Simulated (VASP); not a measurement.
# Si15C15Cl (a cell with a defect) in VASP: a series of runs

The runs below take Si15C15Cl (a cell with a defect) through single point, with LDA, PBE.

Program: VASP 6.6.1. These are calculated values, not measurements. Logs are shortened: lines on timing, memory, paths and dates and some standing lists are left out, and cuts for length are marked.

**1. The cell of the first run**

The cell holds a defect, 31 atoms: a = 6.188 Å, b = 6.188 Å, c = 10.129 Å, α = 90.00°, β = 90.00°, γ = 120.00°.

**2. Single point, LDA**

The input, INCAR:

```
SYSTEM = Si15C15Cl
PREC = Accurate ; ENCUT = 520
EDIFF = 1E-6 ; ISMEAR = -1
SIGMA = 0.01 ; LREAL = Auto
LASPH = .TRUE. ; NELM = 120
ALGO = Normal ; ISIF = 2
LWAVE = .FALSE. ; LCHARG = .TRUE.
LELF = .TRUE. ; LVHAR = .TRUE.
NBANDS = 84 ; NELECT = 126.0
GGA_COMPAT = .FALSE.
```

The input, KPOINTS:

```
Automatic mesh
0
Gamma
  1 1 1
  0.25 0.25 0.25
```

The input, POSCAR:

```
Si15C15Cl
1.0
    6.1879230256      0.0000000581      0.0000000000
   -3.0939615631      5.3588985078      0.0000000000
    0.0000000000      0.0000000000     10.1287833594
Si C Cl
15 15 1
Direct
    0.3384444595      0.1688330798      0.9407429278
    0.0049986691      0.0014661985      0.7148675538
   -0.0014975554      0.0056900286      0.1894190902
    0.3320248282      0.6642891651      0.9374923303
    0.1776215552      0.8022457891      0.4272531514
    0.0007901789      0.4971944810      0.6873863392
   -0.0060753385      0.4997299697      0.1874513890
    0.8325419437      0.1672673528      0.9406423567
    0.6554485360      0.3238448220      0.4318163453
    0.4979031993     -0.0067411476      0.6884538208
    0.4972507075      0.0014913456      0.1847830760
    0.8352640750      0.6665303033      0.9412683807
    0.6220768820      0.8013695209      0.4302198848
    0.5042336336      0.5010351337      0.6874817920
    0.4958892062      0.5009988667      0.1881136790
    0.3428765481      0.1685725465      0.7525864909
    0.1634486295      0.3418793580      0.2381282158
    0.0020284015      0.0024246165      0.0010219055
    0.3336829937      0.6615426962      0.7494227026
    0.1620003049      0.8351857761      0.2476076414
   -0.0289544576      0.5052995803      0.5037589987
   -0.0008795984      0.5005487423      0.0001768931
    0.8318611573      0.1641303455      0.7514932513
    0.6595449907      0.3327852565      0.2473751054
    0.4941804692     -0.0056449656      0.5013545876
    0.4986606108     -0.0022041135      0.0001276794
    0.8370087823      0.6634185046      0.7536112399
    0.6627534382      0.8354380839      0.2484323569
    0.5286493672      0.5091168769      0.5067078282
    0.5004469278      0.5023272846      0.0001800132
    0.0438215138      0.0761102073      0.4937179688
```

Potentials or basis: VASP PAW LDA potentials, release 64 (Si, C, Cl).

The run is started by

```sh
$ cat potpaw_LDA.64/Si/POTCAR potpaw_LDA.64/C/POTCAR potpaw_LDA.64/Cl/POTCAR > POTCAR
$ mpirun -np 1 vasp_std > vasp.out
```

OUTCAR:

```text
SYSTEM = Si15C15Cl
   PREC = Accurate
   ENCUT = 520
   EDIFF = 1E-6
   ISMEAR = -1
   LREAL = Auto
   LASPH = .TRUE.
   NELM = 120
   ISIF = 2
   NELECT = 126.0

 ion  position               nearest neighbor table
   1  0.338  0.169  0.941-  26 1.87  30 1.89  18 1.90  16 1.91   2 2.90  11 3.03   8 3.06  15 3.07
                            12 3.08   4 3.09   4 3.10   3 3.11  12 3.11  14 3.12  10 3.12   8 3.13
   2  0.005  0.001  0.715-  23 1.84  16 1.85  27 1.85  31 2.28   1 2.90  12 2.91   8 2.92  10 3.09
                             6 3.09  14 3.10  14 3.11   6 3.12  10 3.12
   3  0.999  0.006  0.189-  17 1.87  20 1.88  28 1.90  18 1.91   8 3.07   7 3.07  15 3.07  11 3.09
                            11 3.10  12 3.10   1 3.11  15 3.12   7 3.12
   4  0.332  0.664  0.937-  30 1.88  22 1.89  26 1.90  19 1.91  10 3.08  12 3.08   8 3.08  15 3.09
                             1 3.09  11 3.09   6 3.09   1 3.10   8 3.10  14 3.11  12 3.11   7 3.11
   5  0.178  0.802  0.427-  21 1.81  20 1.84  25 1.87  31 2.33  13 2.75   7 2.93  11 3.00   9 3.10
                             6 3.10   9 3.10
   6  0.001  0.497  0.687-  21 1.87  19 1.89  27 1.89  23 1.90  10 3.07  14 3.08   2 3.09   4 3.09
                            14 3.10   5 3.10  10 3.12   8 3.12   2 3.12  12 3.14
   7  0.994  0.500  0.187-  17 1.83  24 1.89  22 1.90  20 1.90   5 2.93  12 3.04   9 3.07   8 3.07
                             3 3.07  11 3.08  15 3.09  15 3.10  11 3.11   4 3.11   3 3.12
   8  0.833  0.167  0.941-  22 1.89  26 1.89  18 1.89  23 1.92   2 2.92  11 3.06   1 3.06   7 3.07
                             3 3.07  12 3.08   4 3.08   4 3.10  12 3.11   6 3.12  10 3.12   1 3.13
   9  0.655  0.324  0.432-  29 1.85  21 1.85  24 1.87  25 1.90  11 3.04  15 3.06  13 3.06   7 3.07
                             5 3.10   5 3.10  14 3.13  13 3.13  10 3.15
  10  0.498  0.993  0.688-  19 1.88  16 1.89  25 1.90  23 1.90  14 3.07   6 3.07   4 3.08   2 3.09
                             6 3.12   8 3.12  14 3.12  13 3.12   1 3.12   2 3.12   9 3.15
  11  0.497  0.001  0.185-  26 1.87  24 1.89  28 1.89  20 1.91   5 3.00   1 3.03   9 3.04  13 3.04
                             8 3.06   7 3.08   4 3.09   3 3.09  15 3.09  15 3.10   3 3.10   7 3.11
  12  0.835  0.667  0.941-  22 1.87  30 1.89  18 1.90  27 1.90   2 2.91   7 3.04   1 3.08   8 3.08
                             4 3.08  15 3.09   3 3.10   8 3.11   4 3.11   1 3.11  14 3.12   6 3.14
  13  0.622  0.801  0.430-  29 1.78  28 1.86  25 1.88  31 2.38   5 2.75  15 2.94  11 3.04   9 3.06
                            14 3.07  10 3.12   9 3.13
  14  0.504  0.501  0.687-  29 1.84  19 1.88  16 1.90  27 1.91  10 3.07  13 3.07   6 3.08   2 3.10
                             6 3.10   4 3.11   2 3.11   1 3.12  10 3.12  12 3.12   9 3.13
  15  0.496  0.501  0.188-  17 1.85  24 1.88  28 1.89  30 1.90  13 2.94   9 3.06   3 3.07   1 3.07
                             4 3.09   7 3.09  12 3.09  11 3.09  11 3.10   7 3.10   3 3.12
  16  0.343  0.169  0.753-   2 1.85  10 1.89  14 1.90   1 1.91
  17  0.163  0.342  0.238-   7 1.83  15 1.85   3 1.87
  18  0.002  0.002  0.001-   8 1.89  12 1.90   1 1.90   3 1.91
  19  0.334  0.662  0.749-  10 1.88  14 1.88   6 1.89   4 1.91
  20  0.162  0.835  0.248-   5 1.84   3 1.88   7 1.90  11 1.91
  21  0.971  0.505  0.504-   5 1.81   9 1.85   6 1.87
  22  0.999  0.501  0.000-  12 1.87   8 1.89   4 1.89   7 1.90
  23  0.832  0.164  0.751-   2 1.84   6 1.90  10 1.90   8 1.92
  24  0.660  0.333  0.247-   9 1.87  15 1.88  11 1.89   7 1.89
  25  0.494  0.994  0.501-   5 1.87  13 1.88  10 1.90   9 1.90
[... 204 lines left out ...]
  Fermi-wavevector in a.u.,A,eV,Ry     =   1.180699  2.231197 18.967196  1.394050
  Thomas-Fermi vector in A             =   2.316986
   LORBIT       =      0    0 simple, 1 ext, 2 COOP (PROOUT), +10 PAW based schemes
   GGA     = CA    functional components
   LHFCALC =     F    Hartree Fock is set to
   AEXX    =    0.0000 exact exchange contribution
   IVDW    =     0    specifies the selected vdW correction
   LEPSILON=     F    determine dielectric tensor
   LRPA    =     F    only Hartree local field effects (RPA)
 non-spin polarized calculation
  energy-cutoff  :      520.00
  volume of cell :      335.88
 maximum number of plane-waves:      9024
 NGX is ok and might be reduce to    48
   NGX = 23   NGY = 23   NGZ = 37

 number of electron     126.0000000 magnetization

 Free energy of the ion-electron system (eV)
  ---------------------------------------------------
  ext. energy  EPLUGINS =         0.00000000
  ---------------------------------------------------
  free energy    TOTEN  =      -260.49873463 eV

  energy without entropy =     -260.49873442  energy(sigma->0) =     -260.49873453

 E-fermi :   8.0316     XC(G=0): -11.3717

 val. band max:        7.8950662029   @ k =   0.2500   0.5000   0.2500
 cond. band min:       8.1641030575   @ k =   0.5000   0.2500   0.2500
 fundamental gap:      0.2690368546
 Fermi energy:         8.0315908369

 k-point     1 :       0.2500    0.2500    0.2500
  band No.  band energies     occupation
      1      -9.6195      2.00000
      2      -6.6741      2.00000
      3      -6.0873      2.00000
      4      -5.7344      2.00000
      5      -5.5962      2.00000
      6      -5.2240      2.00000
[... 457 lines left out ...]
     74      12.8840      0.00000
     75      12.9785      0.00000
 [bands above 75 left out]

------------------------ aborting loop because EDIFF is reached ----------------------------------------

  FORCE on cell =-STRESS in cart. coord.  units (eV):
  Direction    XX          YY          ZZ          XY          YZ          ZX
  --------------------------------------------------------------------------------------
  -------------------------------------------------------------------------------------
  Total      -21.9059794    -27.5623429    -11.9973382     -1.5171037      0.4591240      1.4656776
  in kB     -104.4950065   -131.4767606    -57.2292118     -7.2368262      2.1900943      6.9915155
  external PRESSURE =     -97.7336596 kB  Pullay stress =       0.0000000 kB

 VOLUME and BASIS-vectors are now :
 -----------------------------------------------------------------------------
  energy-cutoff  :      520.00
  volume of cell :      335.88
      direct lattice vectors                 reciprocal lattice vectors
     6.187923026  0.000000058  0.000000000     0.161605112  0.093302757  0.000000000
    -3.093961563  5.358898508  0.000000000    -0.000000002  0.186605511  0.000000000
     0.000000000  0.000000000 10.128783359     0.000000000  0.000000000  0.098728541

 POSITION                                       TOTAL-FORCE (eV/Angst)
 -----------------------------------------------------------------------------------
      1.57191      0.90476      9.52858        -0.054195      0.133909      0.010150
      0.02640      0.00786      7.24074         0.131804     -0.129501     -0.013942
      6.16105      0.03049      1.91858        -0.031102     -0.055024      0.079917
     -0.00074      3.55986      9.49566        -0.016649      0.056532     -0.041043
     -1.38301      4.29915      4.32755        -0.036120     -0.310170      0.268952
     -1.53341      2.66441      6.96239         0.073785     -0.070105     -0.291379
[... 23 lines left out ...]
      1.54255      2.69192      0.00182         0.160795     -0.069946      0.093277
      0.03568      0.40787      5.00076        -0.285708     -0.279813      0.001388
 -----------------------------------------------------------------------------------
    total drift:                                0.016359      0.021103      0.015833

  FREE ENERGIE OF THE ION-ELECTRON SYSTEM (eV)
  ---------------------------------------------------
  free  energy   TOTEN  =      -260.4987346295 eV

  energy  without entropy=     -260.4987344227  energy(sigma->0) =     -260.49873453
```

stdout:

```text
POSCAR found type information on POSCAR SiC Cl
 POSCAR found :  3 types and      31 ions
 scaLAPACK will be used
 LDA part: xc-table for (Slater(with rela. corr.)+CA(PZ))
 , standard interpolation
 POSCAR, INCAR and KPOINTS ok, starting setup
 FFT: planning ... GRIDC
 FFT: planning ... GRID_SOFT
 FFT: planning ... GRID
 WAVECAR not read
 entering main loop
 the old and the new charge density differ
 old charge density:   127.00000 new  126.00000
    0.351E+01
```

It took 5.7 min on 1 thread of Intel Xeon 8481C, shared host; peak memory 0.39 GiB.

What came out:

```
Free energy   : -260.4987 eV
Largest force : 0.531 eV/Å
```

Forces in eV/Å, atoms in the order of the input:
```
Si  -0.054  0.134  0.010
Si   0.132 -0.130 -0.014
Si  -0.031 -0.055  0.080
Si  -0.017  0.057 -0.041
Si  -0.036 -0.310  0.269
Si   0.074 -0.070 -0.291
Si  -0.207  0.145 -0.018
Si  -0.152  0.038 -0.095
Si   0.217  0.145  0.169
Si   0.091 -0.011 -0.006
Si  -0.132  0.068 -0.019
Si  -0.278 -0.009 -0.016
Si  -0.189  0.281 -0.221
Si   0.040 -0.101  0.187
Si  -0.033  0.017 -0.144
C   -0.212 -0.023 -0.012
C    0.278 -0.064 -0.042
C   -0.012 -0.032  0.040
C   -0.153  0.118  0.067
C    0.183 -0.076 -0.080
C   -0.154  0.231  0.086
C    0.115 -0.072  0.044
C   -0.190  0.165  0.066
C    0.148 -0.095 -0.031
C    0.195  0.014 -0.105
C    0.105 -0.023  0.027
C   -0.236  0.271  0.055
C    0.164 -0.129  0.147
C    0.470 -0.134 -0.207
C    0.161 -0.070  0.093
Cl  -0.286 -0.280  0.001
```

Levels at points of the mesh, in eV from the Fermi level:
| k point | band 60 | band 61 | band 62 | band 63 | band 64 | band 65 | band 66 | band 67 |
| --- | --- | --- | --- | --- | --- | --- | --- | --- |
| (0.25, 0.25, 0.25) | -1.69 | -1.37 | -1.05 | -0.28 | 0.24 | 2.78 | 3.11 | 3.43 |

Caveat: the k points lie up to 0.59 Å⁻¹ apart; the cell carries a net charge on a neutralising background, which shifts energy and pressure; the cell is charged against a uniform background, so pressure and absolute levels hang on convention.

**3. Single point, PBE**

The input, INCAR:

```
ALGO = Normal
EDIFF = 1E-6
ENCUT = 520
GGA = PE
GGA_COMPAT = F
ISIF = 2
ISMEAR = 0
LASPH = T
LCHARG = F
LREAL = Auto
LWAVE = F
NBANDS = 84
NELECT = 126.0
NELM = 120
PREC = Accurate
SIGMA = 0.01
```

KPOINTS is that of step 2.

POSCAR is that of step 2.

Potentials or basis: VASP PAW PBE potentials, release 64 (Si, C, Cl).

The run is started by

```sh
$ cat potpaw_PBE.64/Si/POTCAR potpaw_PBE.64/C/POTCAR potpaw_PBE.64/Cl/POTCAR > POTCAR
$ mpirun -np 1 vasp_std > vasp.out
```

It took 7.3 min on 1 thread of Intel Xeon 8481C, shared host; peak memory 0.47 GiB.

The run converged. Its results:

* Free energy: -236.3642 eV
* Largest force: 0.505 eV/Å

Forces in eV/Å, atoms in the order of the input:
```
Si  -0.065  0.136  0.009
Si   0.136 -0.152 -0.003
Si  -0.035 -0.049  0.070
Si  -0.022  0.056 -0.047
Si  -0.035 -0.317  0.261
Si   0.081 -0.054 -0.276
Si  -0.214  0.147 -0.012
Si  -0.149  0.039 -0.099
Si   0.217  0.135  0.137
Si   0.095 -0.025  0.009
Si  -0.137  0.066 -0.006
Si  -0.287  0.000 -0.023
Si  -0.184  0.293 -0.235
Si   0.043 -0.082  0.215
Si  -0.040  0.016 -0.141
C   -0.185 -0.003 -0.029
C    0.287 -0.056  0.083
C   -0.008 -0.038  0.042
C   -0.156  0.107  0.062
C    0.166 -0.062 -0.098
C   -0.088  0.179  0.068
C    0.123 -0.070  0.041
C   -0.224  0.182  0.047
C    0.151 -0.097 -0.024
C    0.203  0.057 -0.074
C    0.110 -0.036  0.014
C   -0.240  0.248  0.036
C    0.188 -0.114  0.140
C    0.405 -0.190 -0.234
C    0.166 -0.064  0.091
Cl  -0.303 -0.252 -0.023
```

Levels at points of the mesh, in eV from the Fermi level:
```tsv
k point	band 60	band 61	band 62	band 63	band 64	band 65	band 66	band 67
(0.25, 0.25, 0.25)	-1.66	-1.34	-1.01	-0.22	0.31	2.88	3.22	3.55
```

Caveat: the k points lie up to 0.59 Å⁻¹ apart; the cell carries a net charge on a neutralising background, which shifts energy and pressure; the cell is charged against a uniform background, so pressure and absolute levels hang on convention.
